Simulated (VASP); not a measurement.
## Dynamics of ZrO2 at finite temperature

Wanted: temperature, pressure and structure of ZrO2 along a short trajectory. The start is a cell from a database of measured crystal structures.

Method: PBE; plane waves and PAW (Zr_sv, O), in VASP 6.6.1.

Report form: the programs' logs are mostly left out.

## 1. The structure

The structure is tetragonal, space group P4_2/nmc (No. 137). The conventional cell has a = 3.596 Å, b = 3.596 Å, c = 5.177 Å, α = 90.00°, β = 90.00°, γ = 90.00°. Nearest to Zr lie 8 O at 2.08 to 2.37 Å. Nearest to O lie 4 Zr at 2.08 to 2.37 Å. Farther neighbours and most contacts between anions are not listed.

As a file:

```xyz
6
Lattice="3.5961 0.0000 0.0000 0.0000 3.5961 0.0000 0.0000 0.0000 5.1770" Properties=species:S:1:pos:R:3 pbc="T T T"
Zr    1.7980    1.7980    2.5885
Zr    0.0000    0.0000    0.0000
O     1.7980    0.0000    4.1261
O     1.7980    0.0000    1.5376
O     0.0000    1.7980    3.6394
O     0.0000    1.7980    1.0509
```

## 2. Relax the host

First cell and atoms are relaxed at a raised cutoff, so that later runs start from this functional's own cell.

INCAR

```
SYSTEM = ZrO2
PREC = Accurate
ENCUT = 520
EDIFF = 1E-06
NELM = 120
ISMEAR = 0
SIGMA = 0.1
LREAL = .FALSE.
ALGO = Normal
GGA = PE
NBANDS = 30
LORBIT = 11
LWAVE = .FALSE.
LCHARG = .FALSE.
KPAR = 4
IBRION = 2
NSW = 40
ISIF = 3
EDIFFG = -0.02
POTIM = 0.4
```

POSCAR

```
ZrO2
1.0
    3.5961000000      0.0000000000      0.0000000000
    0.0000000000      3.5961000000      0.0000000000
    0.0000000000      0.0000000000      5.1770000000
Zr O
2 4
Direct
    0.5000000000      0.5000000000      0.5000000000
    0.0000000000      0.0000000000      0.0000000000
    0.5000000000      0.0000000000      0.7970000000
    0.5000000000      0.0000000000      0.2970000000
    0.0000000000      0.5000000000      0.7030000000
    0.0000000000      0.5000000000      0.2030000000
```

KPOINTS

```
Automatic mesh
0
Gamma
5 5 4
0 0 0
```

Potentials, in the order of the species: Zr_sv and O (PBE family, release 64).

The run is started by

```sh
$ mpirun -np 4 vasp_std
```

Wall time 99 s (4 MPI ranks of AMD EPYC 7R43, shared host); peak memory 0.64 GiB; 6.5 min of CPU time.

The gap is read on the k-mesh alone, so it is an upper bound where the band edges lie off the mesh. The run keeps the 16 symmetry operations of its start, so it cannot find a distortion of lower symmetry.

Step by step:

| step | energy less that of the first step (eV) | largest force (eV/Å) | pressure (GPa) | volume (Å³) |
| --- | --- | --- | --- | --- |
| 1 | 0.0000 | 0.0243 | 5.65 | 66.95 |
| 2 | -0.0055 | 0.2303 | -4.79 | 70.05 |
| 3 | -0.0279 | 0.1350 | -0.06 | 68.56 |
| 4 | -0.0309 | 0.1289 | -0.04 | 68.62 |
| 5 | -0.0365 | 0.1087 | 0.09 | 68.81 |
| 6 | -0.0325 | 0.0513 | 0.59 | 69.19 |
| 7 | -0.0375 | 0.0936 | 0.21 | 68.93 |
| 8 | -0.0396 | 0.0760 | 0.17 | 69.02 |
| 9 | -0.0430 | 0.0175 | -0.11 | 69.30 |
| 10 | -0.0432 | 0.0041 | -0.14 | 69.36 |
| 11 | -0.0432 | 0.0013 | -0.17 | 69.37 |
| 12 | -0.0432 | 0.0044 | 0.03 | 69.30 |

| conventional cell, symmetrised | before | after | change |
| --- | --- | --- | --- |
| a (Å) | 3.596 | 3.622 | +0.7 % |
| b (Å) | 3.596 | 3.622 | +0.7 % |
| c (Å) | 5.177 | 5.282 | +2.0 % |
| volume (Å³/atom) | 11.16 | 11.55 | +3.5 % |

The atoms that moved most (Å, as changes of fractional coordinates times the final cell):

| atom | dx | dy | dz | length |
| --- | --- | --- | --- | --- |
| O4 | 0.000 | 0.000 | 0.051 | 0.051 |
| O6 | 0.000 | 0.000 | -0.051 | 0.051 |
| O5 | 0.000 | 0.000 | -0.051 | 0.051 |
| O3 | 0.000 | 0.000 | 0.051 | 0.051 |

The relaxed structure:

```
Zr O
1.0
     3.62214    0.00000    0.00000
     0.00000    3.62214    0.00000
     0.00000    0.00000    5.28222
Zr O
2 4
Direct
  0.50000 0.50000 0.50000
  0.00000 0.00000 0.00000
  0.50000 0.00000 0.80669
  0.50000 0.00000 0.30669
  0.00000 0.50000 0.69331
  0.00000 0.50000 0.19331
```

A gap read on the k-mesh alone can miss the band edges.

Numbers from this step:

```
electronic cycles              : 88
electrons                      : 48
free energy (TOTEN)            : -57.3364 eV
Fermi energy                   : 6.621 eV
metallic                       : no
gap on the k-mesh              : 4.030 eV
least direct gap on the k-mesh : 4.118 eV
```

The run ended after 12 ionic steps, 0.043 eV below its first step, once forces and stress met EDIFFG = -0.02.

## 3. Molecular dynamics

System of this step: ZrO2. Symmetry: P4_2/nmc, No. 137, tetragonal system. The conventional cell has a = 3.622 Å, b = 3.622 Å, c = 5.282 Å, α = 90.00°, β = 90.00°, γ = 90.00°. Nearest to Zr lie 8 O at 2.08 to 2.43 Å. Nearest to O lie 4 Zr at 2.08 to 2.43 Å. Farther neighbours and most contacts between anions are not listed.

Few k-points, a looser threshold and, at fixed cell, a modest cutoff make many steps affordable, at some cost in the accuracy of forces and more in that of pressure. The electronic smearing is set to the highest ionic temperature of the stage, and to no less than 300 K.

INCAR

```
SYSTEM = ZrO2
PREC = Normal
ENCUT = 340
EDIFF = 1E-04
NELM = 120
ISMEAR = -1
SIGMA = 0.0431
LREAL = Auto
ALGO = VeryFast
GGA = PE
NBANDS = 120
LWAVE = .FALSE.
LCHARG = .FALSE.
NCORE = 4
IBRION = 0
NSW = 200
POTIM = 1
TEBEG = 500
TEEND = 500
ISYM = 0
ISIF = 2
NELMIN = 4
MAXMIX = 40
NBLOCK = 1
RANDOM_SEED = 627128 0 0
NWRITE = 1
MDALGO = 1
ANDERSEN_PROB = 0.1
```

POSCAR

```
ZrO2
1.0
   -3.6221409010      3.6221409010      5.2822240000
    3.6221409010     -3.6221409010      5.2822240000
    3.6221409010      3.6221409010     -5.2822240000
Zr O
8 16
Direct
    0.5000000000      0.5000000000      0.5000000000
    0.0000000000      0.0000000000      0.5000000000
    0.0000000000      0.5000000000      0.0000000000
    0.5000000000      0.0000000000      0.0000000000
    0.0000000000      0.0000000000      0.0000000000
    0.5000000000      0.5000000000      0.0000000000
    0.5000000000      0.0000000000      0.5000000000
    0.0000000000      0.5000000000      0.5000000000
    0.4033459715      0.6533459715      0.2500000000
    0.9033459715      0.1533459715      0.2500000000
    0.9033459716      0.6533459715      0.7500000000
    0.4033459716      0.1533459715      0.7500000000
    0.1533459716      0.4033459715      0.2500000000
    0.6533459716      0.9033459715      0.2500000000
    0.6533459716      0.4033459715      0.7500000000
    0.1533459716      0.9033459715      0.7500000000
    0.5966540284      0.3466540284      0.2500000000
    0.0966540284      0.8466540284      0.2500000000
    0.0966540285      0.3466540284      0.7500000000
    0.5966540285      0.8466540284      0.7500000000
    0.3466540285      0.0966540284      0.2500000000
    0.8466540285      0.5966540284      0.2500000000
    0.8466540285      0.0966540284      0.7500000000
    0.3466540285      0.5966540284      0.7500000000
```

KPOINTS

```
Automatic mesh
0
Gamma
1 1 1
0 0 0
```

The run is started by

```sh
$ mpirun -np 4 vasp_gam
```

The job ended after 6.5 min (4 MPI ranks; peak memory 0.42 GiB).

Rows from the run:

| time (fs) | T (K) | potential (meV/atom) |
| --- | --- | --- |
| 1.0 | 499 | 0.0 |
| 14.0 | 449 | 20.5 |
| 28.0 | 386 | 39.0 |
| 41.0 | 503 | 41.9 |
| 54.0 | 456 | 48.0 |
| 67.0 | 419 | 51.2 |
| 81.0 | 520 | 32.3 |
| 94.0 | 339 | 42.6 |
| 107.0 | 400 | 42.2 |
| 120.0 | 363 | 55.1 |
| 134.0 | 483 | 46.5 |
| 147.0 | 448 | 63.7 |
| 160.0 | 473 | 62.9 |
| 173.0 | 482 | 56.4 |
| 187.0 | 529 | 50.8 |
| 200.0 | 549 | 53.9 |

Mean square displacement at the end: Zr 0.018 Å², O 0.025 Å².

Positions (Å) and forces (eV/Å) at 200.0 fs:

```xyz
24
Lattice="-3.622 3.622 5.282 3.622 -3.622 5.282 3.622 3.622 -5.282" Properties=species:S:1:pos:R:3:forces:R:3 pbc="T T T"
Zr    1.936    1.852    2.555    0.153   -0.614    2.488
Zr    1.672    1.730    7.814    0.621    0.702    1.384
Zr    5.332    1.879   -2.611   -0.657   -0.439   -0.155
Zr   -1.673    1.728    2.672   -1.173    0.945    1.350
Zr    7.166    0.014    0.062    0.528   -0.698   -1.217
Zr    3.602    3.602    0.060   -0.556    1.554   -1.813
Zr    0.017    3.497   -0.021   -0.962    1.507   -1.054
Zr    3.566    0.078    0.025   -0.293    0.077   -0.930
O     1.743    0.061    4.289    1.527   -0.675    0.805
O    -1.931    3.702    4.327    1.201    0.594    0.173
O     1.867    3.716    4.261   -1.128    0.063    0.627
O     1.813    3.589   -0.980    0.186    0.238    0.479
O     1.946    0.042    1.683   -0.004   -0.510   -0.370
O     2.027   -0.047    7.018   -0.528    0.381   -0.844
O     2.114    3.611    1.720   -1.088    2.227   -0.264
O     5.381    0.053    1.682    0.274   -1.276   -0.932
O     0.059    1.756    3.570    0.217    0.602    0.715
O     3.553   -1.644    3.535    0.519    0.107    0.812
O     3.558    1.812   -1.606    0.281   -0.205   -1.004
O     3.708    1.867    3.649   -0.424   -0.272   -0.838
O     0.100    1.828    1.103   -0.198   -0.270   -1.202
O     0.036    1.883    6.202    0.770   -0.854    0.085
O     0.091    5.475    0.888    0.116   -1.076    1.312
O     3.566    1.894    0.964    0.613   -2.091    0.380
```

Numbers from this step:

* electronic cycles: 1060
* electrons: 192
* mean temperature over the second half: 453.4 K
* mean potential energy over the second half: -9.430 eV/atom

Second half of the stage. Table of pair distribution g(r) by r; read off at these points:

| r (Å) | O-O | O-Zr | Zr-Zr |
| --- | --- | --- | --- |
| 0.04 | 0 | 0 | 0 |
| 0.21 | 0 | 0 | 0 |
| 0.47 | 0 | 0 | 0 |
| 0.64 | 0 | 0 | 0 |
| 0.90 | 0 | 0 | 0 |
| 1.07 | 0 | 0 | 0 |
| 1.24 | 0 | 0 | 0 |
| 1.50 | 0 | 0 | 0 |
| 1.67 | 0 | 0 | 0 |
| 1.84 | 0 | 0.209 | 0 |
| 2.10 | 0 | 4.87 | 0 |
| 2.27 | 0 | 1.14 | 0 |
| 2.53 | 2.87 | 2.62 | 0 |
| 2.61 | 3.73 | 1.52 | 0 |
| 2.70 | 3.07 | 0.73 | 0 |
| 2.87 | 1.13 | 0.029 | 0 |
| 3.13 | 1.41 | 0 | 0 |
| 3.21 | 1.62 | 0 | 0 |
| 3.30 | 1.29 | 0 | 0 |
| 3.47 | 0.712 | 0 | 1.57 |
| 3.64 | 1.59 | 0.036 | 10.5 |
| 3.73 | 0.651 | 0.157 | 7.04 |
| 3.90 | 0.082 | 1.43 | 0.498 |
| 4.16 | 1.08 | 2.94 | 0 |
| 4.33 | 1.49 | 2.40 | 0 |
| 4.41 | 1.94 | 2.37 | 0 |
| 4.50 | 1.65 | 1.39 | 0 |
| 4.76 | 0.238 | 0.753 | 0.125 |
| 4.93 | 0.256 | 0.102 | 0.458 |
| 5.10 | 0.98 | 0.027 | 1.72 |
| 5.36 | 0.777 | 1.48 | 1.11 |
| 5.53 | 0.697 | 1.88 | 0.054 |
| 5.79 | 1.82 | 0.899 | 0 |
| 5.96 | 1.53 | 1.09 | 0 |

From every step, with the plain mean of all displacements taken off; figures from the saved frames alone differ a little. Mean square displacement against time:

| time (fs) | Zr (Å²) | O (Å²) |
| --- | --- | --- |
| 5 | 2.0e-4 | 0.0017 |
| 10 | 6.0e-4 | 0.005 |
| 15 | 0.0015 | 0.0068 |
| 20 | 0.0027 | 0.0087 |
| 25 | 0.0035 | 0.0104 |
| 30 | 0.0041 | 0.011 |
| 35 | 0.0055 | 0.0097 |
| 40 | 0.0069 | 0.0097 |
| 45 | 0.0076 | 0.011 |
| 50 | 0.008 | 0.0132 |
| 55 | 0.0086 | 0.0163 |
| 60 | 0.0086 | 0.0191 |
| 65 | 0.0087 | 0.0226 |
| 70 | 0.0092 | 0.0243 |
| 75 | 0.01 | 0.0243 |
| 80 | 0.0111 | 0.0244 |
| 85 | 0.0118 | 0.0248 |
| 90 | 0.013 | 0.0263 |
| 95 | 0.0149 | 0.0257 |
| 100 | 0.0168 | 0.0234 |
| 105 | 0.0189 | 0.0229 |
| 110 | 0.0208 | 0.0251 |
| 115 | 0.0224 | 0.028 |
| 120 | 0.0239 | 0.0322 |
| 125 | 0.0246 | 0.0362 |
| 130 | 0.0251 | 0.0387 |
| 135 | 0.0228 | 0.0382 |
| 140 | 0.0208 | 0.0388 |
| 145 | 0.0182 | 0.0397 |
| 150 | 0.0158 | 0.0386 |
| 155 | 0.0142 | 0.038 |
| 160 | 0.0135 | 0.0369 |
| 165 | 0.0137 | 0.0369 |
| 170 | 0.0138 | 0.0362 |
| 175 | 0.0145 | 0.0377 |
| 180 | 0.016 | 0.0358 |
| 185 | 0.017 | 0.0317 |
| 190 | 0.0175 | 0.0278 |
| 195 | 0.0189 | 0.0249 |

## 4. Results

| Item | Value |
| --- | --- |
| stage 1 (andersen, 500 to 500 K) | mean temperature over the second half 453 K |

What this shows: Over the second half of the last stage the temperature averages 453 K, against a target of 500 K at its end. The stage lasts 199 fs, and over its second half the mean square displacements average 0.019 Å² for Zr and 0.033 Å² for O. In the last stage all atoms vibrate about fixed places. The run is short and the cell small, so averages carry sampling noise and a crystal can overheat past its melting point. Pair distances beyond half the cell's width count periodic images.

[Lines on the potential files, build, host, timing and source positions are cut from VASP's logs without a mark.]

[Logs are printed without paths, hosts, clocks, repeated set-up lines and the standing remarks that a program may print on its own settings, such as how far it seeks lower states.]

[Hosts, paths, dates, database ids (printed as entryN), source tags and the programs' standing remarks are cut or masked in the printed files.]

[Runs that stopped without an error message from VASP are left out.]
